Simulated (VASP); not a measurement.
# MgPd (Pm-3m) in VASP: electric field gradients with r2SCAN+D3(BJ)

Aim: the electric field gradients of MgPd with r2SCAN+D3(BJ).

Everything below comes from runs of VASP 6.6.1. Logs are shortened: lines on timing, memory, paths and dates and some standing lists are left out, and cuts for length are marked.

## Step 1: The cell of the first run

Symmetry: Pm-3m, No. 221, cubic system. Conventional cell: a = 2.737 Å, b = 2.737 Å, c = 2.737 Å, α = 90.00°, β = 90.00°, γ = 90.00°. Within 3.1 Å of Mg (site symmetry m-3m) lie 8 Pd at 2.37 Å and 6 Mg at 2.74 Å. Pd (site symmetry m-3m) has 8 Mg at 2.37 Å and 6 Pd at 2.74 Å within 3.1 Å.

## Step 2: Electric field gradients, r2SCAN+D3(BJ)

The input, POSCAR:

```
MgPd
1.0
    2.7373155729      0.0000000000      0.0000000000
    0.0000000000      2.7373155729      0.0000000000
    0.0000000000      0.0000000000      2.7373155729
Mg Pd
1 1
Direct
    0.0000000000      0.0000000000      0.0000000000
    0.5000000000      0.5000000000      0.5000000000
```

The input, INCAR.step1:

```
  PREC = Accurate
  ENCUT = 580
  ISMEAR = -1
  SIGMA = 0.05
  LREAL = False
  LASPH = True
  NELM = 120
  NBANDS = 13
  GGA = PE
  ALGO = Normal
  EDIFF = 1E-5
  LWAVE = True
  LCHARG = False
  GGA_COMPAT = False
```

The input, INCAR.step2:

```
  PREC = Accurate
  ENCUT = 580
  EDIFF = 1E-8
  ISMEAR = -1
  SIGMA = 0.05
  LREAL = False
  LASPH = True
  NELM = 120
  ALGO = Normal
  ISIF = 2
  LWAVE = False
  LCHARG = False
  METAGGA = R2SCAN
  LMIXTAU = True
  IVDW = 12
  VDW_S6 = 1.0
  VDW_S8 = 0.78981345
  VDW_A1 = 0.49484001
  VDW_A2 = 5.73083694
  LEFG = True
  NBANDS = 13
  ISTART = 1
  GGA_COMPAT = False
```

The input, KPOINTS:

```
regular mesh
0
Gamma
  11 11 11
```

Potentials or basis: VASP PAW PBE potentials, release 64 (Mg, Pd).

Run with:

```bash
$ cat potpaw_PBE.64/Mg/POTCAR potpaw_PBE.64/Pd/POTCAR > POTCAR
$ cp INCAR.step1 INCAR
$ mpirun -np 1 vasp_std > vasp.out
$ cp INCAR.step2 INCAR
$ mpirun -np 1 vasp_std > vasp.out
```

OUTCAR:

```text
PREC = Accurate
   ENCUT = 580
   EDIFF = 1E-8
   ISMEAR = -1
   LREAL = False
   LASPH = True
   NELM = 120
   ISIF = 2
   METAGGA = R2SCAN
   IVDW = 12
   ISTART = 1
 IVDW          = 12

 ion  position               nearest neighbor table
   1  0.000  0.000  0.000-   2 2.37   2 2.37   2 2.37   2 2.37   2 2.37   2 2.37   2 2.37   2 2.37

   2  0.500  0.500  0.500-   1 2.37   1 2.37   1 2.37   1 2.37   1 2.37   1 2.37   1 2.37   1 2.37

  LATTYP: Found a simple cubic cell.
 ALAT       =     2.7373155729

  Lattice vectors:

 A1 = (   2.7373155729,   0.0000000000,   0.0000000000)
 A2 = (   0.0000000000,   2.7373155729,   0.0000000000)
 A3 = (   0.0000000000,   0.0000000000,   2.7373155729)

Analysis of symmetry for initial positions (statically):
=====================================================================
 Subroutine PRICEL returns:
 Original cell was already a primitive cell.

 Routine SETGRP: Setting up the symmetry group for a
 simple cubic supercell.

 Subroutine GETGRP returns: Found 48 space group operations
 (whereof 48 operations were pure point group operations)
 out of a pool of 48 trial point group operations.

The static configuration has the point symmetry O_h .

Analysis of symmetry for dynamics (positions and initial velocities):
=====================================================================
 Subroutine PRICEL returns:
 Original cell was already a primitive cell.

 Routine SETGRP: Setting up the symmetry group for a
 simple cubic supercell.

 Subroutine GETGRP returns: Found 48 space group operations
 (whereof 48 operations were pure point group operations)
 out of a pool of 48 trial point group operations.

The dynamic configuration has the point symmetry O_h .

 Subroutine INISYM returns: Found 48 space group operations
 (whereof 48 operations are pure point group operations),
 and found     1 'primitive' translations

----------------------------------------------------------------------------------------

                                     Primitive cell

  volume of cell :      20.5104

  direct lattice vectors                    reciprocal lattice vectors
     2.737315573  0.000000000  0.000000000     0.365321416  0.000000000  0.000000000
     0.000000000  2.737315573  0.000000000     0.000000000  0.365321416  0.000000000
     0.000000000  0.000000000  2.737315573     0.000000000  0.000000000  0.365321416

  length of vectors
     2.737315573  2.737315573  2.737315573     0.365321416  0.365321416  0.365321416

  position of ions in fractional coordinates (direct lattice)
     0.000000000  0.000000000  0.000000000
     0.500000000  0.500000000  0.500000000

  ion indices of the primitive-cell ions
   primitive index   ion index
                 1           1
                 2           2

----------------------------------------------------------------------------------------

 KPOINTS: regular mesh

Automatic generation of k-mesh.
 Grid dimensions read from file:
 generate k-points for:   11   11   11

 Generating k-lattice:

  Cartesian coordinates                     Fractional coordinates (reciprocal lattice)
     0.033211038  0.000000000  0.000000000     0.090909091  0.000000000  0.000000000
     0.000000000  0.033211038  0.000000000     0.000000000  0.090909091  0.000000000
     0.000000000  0.000000000  0.033211038     0.000000000  0.000000000  0.090909091

  Length of vectors
     0.033211038  0.033211038  0.033211038

  Shift w.r.t. Gamma in fractional coordinates (k-lattice)
     0.000000000  0.000000000  0.000000000

 Subroutine IBZKPT returns following result:
 ===========================================

 Found     56 irreducible k-points:

 Following reciprocal coordinates:
            Coordinates               Weight
  0.000000  0.000000  0.000000      1.000000
  0.090909  0.000000  0.000000      6.000000
  0.181818  0.000000  0.000000      6.000000
  0.272727  0.000000  0.000000      6.000000
  0.363636  0.000000  0.000000      6.000000
  0.454545  0.000000  0.000000      6.000000
[... 16 lines left out ...]
  0.181818  0.090909  0.090909     24.000000
  0.272727  0.090909  0.090909     24.000000
 [... further k-points ...]
   k-points           NKPTS =     56   k-points in BZ     NKDIM =     56   number of bands    NBANDS=     13
   number of dos      NEDOS =    301   number of ions     NIONS =      2
   total plane-waves  NPLWV =  13824
   dimension x,y,z NGX =    24 NGY =   24 NGZ =   24
   dimension x,y,z NGXF=    48 NGYF=   48 NGZF=   48
   ions per type =               1   1
   NGX,Y,Z   is equivalent  to a cutoff of  14.58, 14.58, 14.58 a.u.
   NGXF,Y,Z  is equivalent  to a cutoff of  29.15, 29.15, 29.15 a.u.
 SYSTEM =  unknown system
   PREC   = accura    normal or accurate (medium, high low for compatibility)
   ISTART =      1    job   : 0-new  1-cont  2-samecut
   ICHARG =      0    charge: 1-file 2-atom 10-const
   ISPIN  =      1    spin polarized calculation?
   LNONCOLLINEAR =      F non collinear calculations
   LSORBIT =      F    spin-orbit coupling
   LASPH  =      T    aspherical Exc in radial PAW
   ENCUT  =  580.0 eV  42.63 Ry    6.53 a.u.   5.38  5.38  5.38*2*pi/ulx,y,z
   NELM   =    120;   NELMIN=  2; NELMDL=  0     # of ELM steps
   EDIFF  = 0.1E-07   stopping-criterion for ELM
   LREAL  =      F    real-space projection
   EDIFFG = 0.1E-06   stopping-criterion for IOM
   NSW    =      0    number of steps for IOM
   IBRION =     -1    ionic relax: 0-MD 1-quasi-New 2-CG
   NFREE  =      0    steps in history (QN), initial steepest desc. (CG)
   ISIF   =      2    stress and relaxation
   ISYM   =      2    0-nonsym 1-usesym 2-fastsym
   POTIM  = 0.5000    time-step for ionic-motion
   TEBEG  =    0.0;   TEEND  =   0.0 temperature during run
   PSTRESS=    0.0 pullay stress
   NELECT =      12.0000    total number of electrons
   NUPDOWN=      -1.0000    fix difference up-down
   EMIN   =  10.00;   EMAX   =-10.00  energy-range for DOS
   EFERMI =   0.00;   METHOD = LEGACY
   ISMEAR =    -1;   SIGMA  =   0.05  broadening in eV -4-tet -1-fermi 0-gaus
   EFERMI_NEDOS =   21; number of points for ismear=-14 and -15
   IALGO  =     38    algorithm
   IMIX   =      4    mixing-type and parameters
     AMIX     =   0.40;   BMIX     =  1.00
     AMIX_MAG =   1.60;   BMIX_MAG =  1.00
  volume/ion in A,a.u.               =      10.26        69.21
  Fermi-wavevector in a.u.,A,eV,Ry     =   1.369232  2.587473 25.508152  1.874796
  Thomas-Fermi vector in A             =   2.495126
   LORBIT       =      0    0 simple, 1 ext, 2 COOP (PROOUT), +10 PAW based schemes
   METAGGA = R2SCAN    functional components
   LHFCALC =     F    Hartree Fock is set to
   AEXX    =    0.0000 exact exchange contribution
   IVDW    =    12    specifies the selected vdW correction
   LEPSILON=     F    determine dielectric tensor
   LRPA    =     F    only Hartree local field effects (RPA)
 non-spin polarized calculation
  energy-cutoff  :      580.00
  volume of cell :       20.51
 maximum number of plane-waves:       665
 NGX is ok and might be reduce to    24
   NGX = 11   NGY = 11   NGZ = 11

 number of electron      11.9999997 magnetization

 Free energy of the ion-electron system (eV)
  ---------------------------------------------------
  ext. energy  EPLUGINS =         0.00000000
  ---------------------------------------------------
  free energy    TOTEN  =       -25.86403220 eV

  energy without entropy =      -25.85783540  energy(sigma->0) =      -25.86093380

 E-fermi :  13.1730     XC(G=0): -14.6297

 val. band max:       13.1284653619   @ k =   0.4545   0.3636   0.0000
 cond. band min:      13.1757624963   @ k =   0.4545   0.0000   0.0000
 fundamental gap:      0.0472971344
 Fermi energy:        13.1730435614

 k-point     1 :       0.0000    0.0000    0.0000
  band No.  band energies     occupation
      1       1.7603      2.00000
      2       5.1855      2.00000
      3       5.1855      2.00000
      4       9.3449      2.00000
      5       9.3449      2.00000
      6       9.3449      2.00000
      7      22.4955      0.00000
      8      22.4955      0.00000
      9      22.4955      0.00000
     10      25.2123      0.00000
     11      25.2123      0.00000
     12      33.5070      0.00000
     13      35.6539      0.00000

 k-point     2 :       0.0909    0.0000    0.0000
  band No.  band energies     occupation
      1       1.9629      2.00000
      2       5.2405      2.00000
      3       5.3198      2.00000
      4       9.2062      2.00000
      5       9.2062      2.00000
      6       9.3616      2.00000
      7      21.0501      0.00000
      8      22.7590      0.00000
      9      22.7590      0.00000
     10      24.8285      0.00000
     11      26.4602      0.00000
     12      33.5403      0.00000
     13      35.4159      0.00000

 k-point     3 :       0.1818    0.0000    0.0000
  band No.  band energies     occupation
      1       2.5298      2.00000
      2       5.3922      2.00000
      3       5.7128      2.00000
      4       8.8549      2.00000
      5       8.8549      2.00000
      6       9.4070      2.00000
      7      18.7616      0.00000
      8      23.4592      0.00000
      9      23.4592      0.00000
     10      23.8855      0.00000
     11      28.1601      0.00000
     12      33.6050      0.00000
     13      34.7631      0.00000
[... 305 lines left out ...]
 k-point    23 :       0.1818    0.0909    0.0909
  band No.  band energies     occupation
      1       2.9200      2.00000
      2       5.6141      2.00000
      3       5.8574      2.00000
      4       8.6964      2.00000
      5       8.7290      2.00000
      6       9.1170      2.00000
      7      19.0686      0.00000
      8      21.5995      0.00000
      9      22.7065      0.00000
     10      25.8892      0.00000
     11      28.5867      0.00000
     12      33.6169      0.00000
     13      34.0891      0.00000

 k-point    24 :       0.2727    0.0909    0.0909
  band No.  band energies     occupation
      1       3.6986      2.00000
      2       5.8186      2.00000
      3       6.4148      2.00000
      4       8.2384      2.00000
      5       8.4044      2.00000
      6       9.1714      2.00000
      7      16.8259      0.00000
      8      21.9264      0.00000
      9      23.5388      0.00000
     10      25.2963      0.00000
     11      30.4953      0.00000
     12      32.5546      0.00000
     13      33.8607      0.00000

 [... further k-points ...]

------------------------ aborting loop because EDIFF is reached ----------------------------------------

 Edisp (eV)   -0.74382

 E8    (eV) :    -0.2584

  FORCE on cell =-STRESS in cart. coord.  units (eV):
  Direction    XX          YY          ZZ          XY          YZ          ZX
  --------------------------------------------------------------------------------------
  -------------------------------------------------------------------------------------
  Total      14.38441    14.38441    14.38441    -0.00000    -0.00000     0.00000
  in kB    1123.64223  1123.64223  1123.64223    -0.00000    -0.00000     0.00000
  external pressure =     1123.64 kB  Pullay stress =        0.00 kB

 VOLUME and BASIS-vectors are now :
 -----------------------------------------------------------------------------
  energy-cutoff  :      580.00
  volume of cell :       20.51
      direct lattice vectors                 reciprocal lattice vectors
     2.737315573  0.000000000  0.000000000     0.365321416  0.000000000  0.000000000
     0.000000000  2.737315573  0.000000000     0.000000000  0.365321416  0.000000000
     0.000000000  0.000000000  2.737315573     0.000000000  0.000000000  0.365321416

 POSITION                                       TOTAL-FORCE (eV/Angst)
 -----------------------------------------------------------------------------------
      0.00000      0.00000      0.00000         0.000000      0.000000      0.000000
      1.36866      1.36866      1.36866         0.000000      0.000000      0.000000
 -----------------------------------------------------------------------------------
    total drift:                                0.000000     -0.000000     -0.000000

  FREE ENERGIE OF THE ION-ELECTRON SYSTEM (eV)
  ---------------------------------------------------
  free  energy   TOTEN  =       -26.6078525821 eV

  energy  without entropy=      -26.6016557776  energy(sigma->0) =      -26.60475418

 Electric field gradients (V/A^2)
---------------------------------------------------------------------
 ion       V_xx      V_yy      V_zz      V_xy      V_xz      V_yz
---------------------------------------------------------------------
   1      -0.000     0.000     0.000    -0.000     0.000     0.000
   2       0.000     0.000     0.000    -0.000     0.000     0.000
---------------------------------------------------------------------

 Electric field gradients after diagonalization (V/A^2)
 (convention: |V_zz| > |V_xx| > |V_yy|)
----------------------------------------------------------------------
 ion       V_xx      V_yy      V_zz     asymmetry (V_yy - V_xx)/ V_zz
----------------------------------------------------------------------
   1       0.000    -0.000     0.000      -0.426
   2       0.000     0.000     0.000      -0.151
----------------------------------------------------------------------

           NMR quadrupolar parameters

 Cq : quadrupolar parameter    Cq=e*Q*V_zz/h
 eta: asymmetry parameters     (V_yy - V_xx)/ V_zz
 Q  : nuclear electric quadrupole moment in mb (millibarn)
----------------------------------------------------------------------
 ion       Cq(MHz)       eta       Q (mb)
----------------------------------------------------------------------
   1       0.000      -0.426       1.000
   2       0.000      -0.151       1.000
----------------------------------------------------------------------
```

Run time: 42 s. Hardware: 1 thread of Intel Xeon 8481C, shared host; peak memory 0.17 GiB.

Results:

* Free energy: -26.6079 eV
* Pressure: 112.4 GPa
* Band gap on the k mesh: zero (bands 6 and 7 overlap by 3.25 eV)
* Largest electric field gradient by atom: under 0.05 V/Å² on every atom
* Dispersion energy per atom: -0.372 eV

Caveat: the cell stands under pressure; the PAW data sets were made with another functional, which shifts forces and pressure a little.

The gap in the log of VASP goes by the Fermi energy; the results here count the filled bands.